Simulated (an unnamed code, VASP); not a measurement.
# BAs: VASP beside the unnamed code

One calculation is typed for both programs; each brings its own data sets. How far apart do they land? The cell is taken from a series of runs on this material, whose earlier steps may have relaxed, scaled, displaced or heated it; both programs get it as it stands.

Program: the unnamed code. Level of theory: plane waves, with VASP 6.6.1 beside it; PBE. Results are calculated unless marked as measured.

**1. Starting point**

It takes space group F-43m (No. 216, cubic). Conventional cell: a = 4.809 Å, b = 4.809 Å, c = 4.809 Å, α = 90.00°, β = 90.00°, γ = 90.00°. Nearest to B lie 4 As at 2.08 Å. Nearest to As lie 4 B at 2.08 Å. Farther neighbours are not listed.

Coordinates:

```cif
data_structure
_symmetry_space_group_name_H-M 'P 1'
_symmetry_Int_Tables_number 1
_cell_length_a 3.4007
_cell_length_b 3.4007
_cell_length_c 3.4007
_cell_angle_alpha 60.000
_cell_angle_beta 60.000
_cell_angle_gamma 60.000
_cell_volume 27.81
loop_
_atom_site_label
_atom_site_type_symbol
_atom_site_fract_x
_atom_site_fract_y
_atom_site_fract_z
_atom_site_occupancy
B1 B 0.00000 0.00000 0.00000 1
As2 As 0.75000 0.75000 0.75000 1
```

**2. The unnamed code: zone-centre phonons, PBE**

The unnamed code runs on its PAW soft_1 files.

Second derivatives magnify differences that forces hide, and they need a tight electronic threshold.

input.yaml

```yaml
crystal:
  lattice:
    - [0.0, 2.4046640114, 2.4046640114]
    - [2.4046640114, 0.0, 2.4046640114]
    - [2.4046640114, 2.4046640114, 0.0]
  atoms:
    - { symbol: B, position: [0.0, 0.0, 0.0] }
    - { symbol: As, position: [0.75, 0.75, 0.75] }
kpoints:
  mp_grid: { grid: [12, 12, 12] }
hamiltonian:
  xc: pbe
  pseudopotentials: { kind: paw, paw: { folder: soft_1 } }
scf:
  occupations: { method: fixed }
output:
  eigenvalues: true
phonons:
  method: dfpt
  dielectric: true
  rigid_motions: translations
  raman: true
```

On the command line:

```
$ dft run input.yaml --threads 4 --pin off --max-ram 10240MiB --backend cpu --events-out ev --progress --plain --runs-dir out
```

Numbers of over 12 decimals in the logs are rounded to 6 here.

The log of the run:

```text
Engine: dft, aarch64-unknown-linux-gnu
Pseudopotentials: kind: paw
Pseudopotential: B, paw, valence charge 3, recommended cutoff 420 eV (normal), soft_1/B.paw
Pseudopotential: As, paw, valence charge 15, recommended cutoff 420 eV (normal), soft_1/As.paw
Functional definition: PBE
  parameter kappa = 0.804
  parameter beta = 0.066725
  exchange = pbe_x(kappa = kappa, mu = beta*pi^2/3)
  correlation = pbe_c(beta = beta)
Crystal: 2 atoms, lattice volume = 27.810 Å³
Basis set: ecut = 420 eV, 537 PW (Γ), exchange–correlation on 48×48×48 points (8 copies of the dense FFT grid, shifted against one another)
Bands: 13, of which v1, the nominal top of the filled ones, is band 9 counted from 1 (8 counted from 0)
Symmetry: 24 space group operations
k-points: 280 of 1728 (irreducible under 4 space group operations, time reversal used)
Non-local potential: B, projectors of the file, l = 0: 2, l = 1: 2, l = 2: 1
Non-local potential: As, projectors of the file, l = 0: 2, l = 1: 2, l = 2: 3, l = 3: 1
PAW form: soft (Blöchl's): semilocal exchange-correlation on the pseudo side does not see the compensation charge
PAW one-centre angular grid: B, 110 points (default); XC on 64 Gauss nodes
PAW one-centre angular grid: As, 590 points (default); XC on 64 Gauss nodes
Initial density: superposition of atomic densities (chi_scale 0.1, normalization cell, long waves kept (reshape's long-wave potential 0.00 eV rms))
Initial wavefunctions: pseudopotential atomic-orbital guess
Functional: x = pbe(κ = 0.804, μ = 0.219515), c = pbe(β = 0.066725)
SCF iter   1: F=—  HF=-5012.713307 eV  |F-HF|=—  |Δ(HF+E_count)|=         —  Δρ=7.54e-2  dr2=2.06e0  ethr=3.10e-3  ⟨swp⟩=4.4  Hψ=18509  notcnv=0  defer=303
preconditioner: auto → none  [insulator: Δε(μ)=1.740 eV  Ē_g=12.274 eV  n_scr=8 (ndim 8)  ℏωp=19.9 eV  f_vac=0.000  ε∞_Penn≈3.6]
SCF iter   2: F=—  HF=-5012.143663 eV  |F-HF|=—  |Δ(HF+E_count)|=   5.70e-1  Δρ=2.54e-2  dr2=1.58e-1  ethr=3.10e-3  ⟨swp⟩=2.5  Hψ=7966  notcnv=0  defer=440
SCF iter   3: F=—  HF=-5012.112717 eV  |F-HF|=—  |Δ(HF+E_count)|=   3.09e-2  Δρ=1.11e-2  dr2=2.32e-2  ethr=8.78e-4  ⟨swp⟩=2.4  Hψ=5696  notcnv=0  defer=521
SCF iter   4: F=—  HF=-5012.112467 eV  |F-HF|=—  |Δ(HF+E_count)|=   2.50e-4  Δρ=4.32e-3  dr2=4.04e-3  ethr=1.29e-4  ⟨swp⟩=2.9  Hψ=5953  notcnv=0  defer=541
SCF iter   5: F=—  HF=-5012.111791 eV  |F-HF|=—  |Δ(HF+E_count)|=   6.76e-4  Δρ=9.15e-4  dr2=1.66e-4  ethr=2.25e-5  ⟨swp⟩=3.0  Hψ=6719  notcnv=0  defer=545
SCF iter   6: F=—  HF=-5012.111812 eV  |F-HF|=—  |Δ(HF+E_count)|=   2.09e-5  Δρ=1.11e-4  dr2=2.23e-6  ethr=9.21e-7  ⟨swp⟩=3.0  Hψ=6619  notcnv=0  defer=515
SCF iter   7: F=—  HF=-5012.111814 eV  |F-HF|=—  |Δ(HF+E_count)|=   2.48e-6  Δρ=7.48e-6  dr2=1.07e-8  ethr=1.24e-8  ⟨swp⟩=2.0  Hψ=4760  notcnv=0
SCF iter   8: F=—  HF=-5012.111814 eV  |F-HF|=—  |Δ(HF+E_count)|=   2.05e-8  Δρ=5.23e-7  dr2=6.55e-11  ethr=1.00e-12  ⟨swp⟩=7.0  Hψ=24805  notcnv=0
SCF iter   9: F=-5012.111814 eV  HF=-5012.111814 eV  |F-HF|=0.00e0  |Δ(HF+E_count)|=  4.18e-11  Δρ=5.31e-8  dr2=6.77e-13  ethr=1.00e-12  ⟨swp⟩=6.0  Hψ=15300  notcnv=0
SCF 1 converged in 9 iterations: F = -5012.111814 eV  dr2 = 6.77e-13
  greatest PAW one-centre occupation: 0.999 electrons in one spin orbital (limit 2), on the As atom at site 1 (counted from 0), in its partial waves of l = 2
NSCF: frozen V_eff on 1 k-points
DFPT response loops at Γ: preconditioner auto → none (the input reference at scf.mixing.eps_inf says where Resta's filter doesn't serve); β = 0.50; Broyden in place of MSR1
── the response to a field inside a basis, on 12×12×12 k-points: an SCF that follows is theirs, and a resumed run solves both again ──
Bands: 10, of which v1, the nominal top of the filled ones, is band 9 counted from 1 (8 counted from 0)
k-points: 182
Initial density: handed on by an earlier stage of this run
Initial wavefunctions: pseudopotential atomic-orbital guess (no wavefunctions were taken with the density)
Eigensolver: Dense (182 Hₖ)
SCF iter   1: F=—  HF=-5012.111064 eV  |F-HF|=—  |Δ(HF+E_count)|=         —  Δρ=1.15e-4  dr2=9.16e-7  ethr=1.00e-1
preconditioner: auto → none  [insulator: Δε(μ)=1.311 eV  Ē_g=9.573 eV  n_scr=8 (ndim 8)  ℏωp=19.9 eV  f_vac=0.001  ε∞_Penn≈5.3]
SCF iter   2: F=—  HF=-5012.111065 eV  |F-HF|=—  |Δ(HF+E_count)|=   1.05e-6  Δρ=6.23e-5  dr2=3.01e-7  ethr=5.09e-9
SCF iter   3: F=—  HF=-5012.111066 eV  |F-HF|=—  |Δ(HF+E_count)|=   4.50e-7  Δρ=1.18e-5  dr2=2.38e-8  ethr=1.67e-9
SCF iter   4: F=—  HF=-5012.111066 eV  |F-HF|=—  |Δ(HF+E_count)|=  5.93e-10  Δρ=2.49e-6  dr2=1.42e-9  ethr=1.32e-10
SCF iter   5: F=-5012.111066 eV  HF=-5012.111066 eV  |F-HF|=1.55e-11  |Δ(HF+E_count)|=  8.09e-11  Δρ=5.12e-7  dr2=3.74e-11  ethr=7.90e-12
SCF 1 converged in 5 iterations: F = -5012.111066 eV  dr2 = 3.74e-11
DFPT response loops at Γ: mixed as the last ones told, above
DFPT response loops at Γ: mixed as the last ones told, above
SCF converged after 9 iterations
Free energy (F): -5012.111814 eV
Harris-Foulkes:  -5012.111814 eV  (|F-HF|=0.00e0)
Internal energy: -5012.111814 eV  (E = F + TS)
E sigma→0 (E₀):  -5012.111814 eV
Fermi energy:    10.388452 eV
--- Per-component energies (eV) ---
  E_band       = -222.733640
  E_kinetic    = 146.021862
  E_local      = -1972.481915  (includes V_loc(G=0)·N_el)
  E_nonlocal   = -384.211302
  E_hartree    = 1108.200515
  E_xc         = -103.044112
  E_vxc        = -112.234660  (∫ρ·V_xc dr)
  E_paw        = -2092.422419  (= ΣΔE_a)
  E_vpaw       = -116.228626  (= ΣTr[D̂ρ^β])
  E_aug_tail   = -0.000005  (compensation charges beyond the density's cutoff)
  E_ewald      = -1714.174438
  E_smearing   = -0.000000  (= −TS)
  E_closure    = 0.000000  (closes the sum)
  Σ components = -5012.111814   (vs F -5012.111814, Δ=0.00e0)
--- Band table (eV; the first three rows and the last of 280) ---
  k-point 0: bands = [... 5 lower, -4.8297, 10.3885, 10.3885, 10.3885, 13.6430, 13.6430, 13.6430, 14.8022]
  k-point 1: bands = [... 5 lower, -4.7178, 9.3576, 10.1752, 10.1752, 13.7547, 13.9245, 13.9245, 15.4693]
  k-point 2: bands = [... 5 lower, -4.3857, 7.4645, 9.7225, 9.7225, 13.5943, 14.5136, 14.5136, 16.8537]
  k-point 279: bands = [... 5 lower, -0.6068, 2.4289, 5.0302, 5.3202, 15.6488, 16.2166, 17.1596, 17.3075]
--- Phonons (Γ-DFPT): 2 representative perturbations + reference, on 280 of 1728 k-points (Σ response iterations 6) ---
  k mesh reduced under 4 symmetry operations, with k and −k counted as one. Each operation leaves every solved perturbation unchanged. A smaller set is not considered because the run solves the response to a homogeneous field
  ASR residual: 3.581e-5 → 0.000e0 eV/Å²; symmetrization residual: 4.791e-7 eV/Å²
  ASR residual per site (eV/Å²): 3.58e-5 7.76e-6
  Γ frequencies (cm⁻¹): 0.00 0.00 0.00 677.20 677.20 677.20
  ε∞ (high-frequency dielectric tensor):
        9.858606     0.000000    -0.000000
        0.000000     9.858606     0.000000
       -0.000000     0.000000     9.858606
  ε⁰ (static dielectric tensor: ions relaxed, cell fixed):
        9.938104     0.000000    -0.000000
        0.000000     9.938104     0.000000
       -0.000000     0.000000     9.938104
  ε⁰ − ε∞ (ionic part):
        0.079498    -0.000000     0.000000
       -0.000000     0.079498     0.000000
        0.000000     0.000000     0.079498
  softest optical mode at Γ: 677.20 cm⁻¹; the repairs (sum rule, projections) moved no ω² at Γ by more than (0.99 cm⁻¹)²
  Born effective charges Z* (e; rows j = field, columns β = displacement):
    site 0:
        -0.44119    0.00000   -0.00000
         0.00000   -0.44119   -0.00000
        -0.00000   -0.00000   -0.44119
    site 1:
         0.44119   -0.00000    0.00000
        -0.00000    0.44119    0.00000
         0.00000    0.00000    0.44119
  Z* charge neutrality: 1.022e-4 e pre-enforcement
  solved inside a basis spanned on kpoints, on 12×12×12 k-points transformed towards the longest dipole: ε∞ is read to err by 2.8e-2, Z* by 1.5e-2 e (field_mesh: kpoints solves on kpoints); Z* is corrected for what the basis lacks
  Raman tensors (in the event stream and the table raman_tensors.tsv): an entry may err by 8.4e-3 Å², one of the second-order susceptibility by 2.0e-2 pm/V (basis, points and sum rule); their sum over the sites missed zero by 1.546e-5 Å² ahead of its enforcement
  optical modes at Γ without the LO–TO term, one row a degenerate level:
      ω (cm⁻¹)  modes    IR ((D/Å)²/amu)  static Raman (Å⁴/amu)  depolarisation
        677.20      3             1.4261              1533.6141           0.750
  optical modes at Γ + LO–TO along q̂ = [1.0000, 0.0000, 0.0000]:
      ω (cm⁻¹)  modes    IR ((D/Å)²/amu)  static Raman (Å⁴/amu)  depolarisation
        677.20      2             0.9507              1022.4094           0.750
        679.93      1             0.4754               543.5251           0.750
  optical modes at Γ + LO–TO along q̂ = [0.0000, 1.0000, 0.0000]:
      ω (cm⁻¹)  modes    IR ((D/Å)²/amu)  static Raman (Å⁴/amu)  depolarisation
        677.20      2             0.9507              1022.4094           0.750
        679.93      1             0.4754               543.5251           0.750
  optical modes at Γ + LO–TO along q̂ = [0.0000, 0.0000, 1.0000]:
      ω (cm⁻¹)  modes    IR ((D/Å)²/amu)  static Raman (Å⁴/amu)  depolarisation
        677.20      2             0.9507              1022.4094           0.750
        679.93      1             0.4754               543.5251           0.750
```

Wall time 96 s (4 threads of Arm Neoverse V1, shared host); peak memory 1.1 GiB.

Reading the cycles: dr2 is the Hartree energy of the density residual (eV), the measure of convergence; HF is the Harris–Foulkes estimate of the energy, which meets the free energy F at convergence.

(Part 1 of 2 ends here.)

[Lines on the potential files, build, host, timing and source positions are cut from VASP's logs without a mark.]

[Logs are printed without paths, hosts, clocks, repeated set-up lines and the standing remarks that a program may print on its own settings, such as how far it seeks lower states.]

[Hosts, paths, dates, database ids (printed as entryN), source tags and the programs' standing remarks are cut or masked in the printed files.]

[VASP runs that did not converge can be left out without a line of their own.]
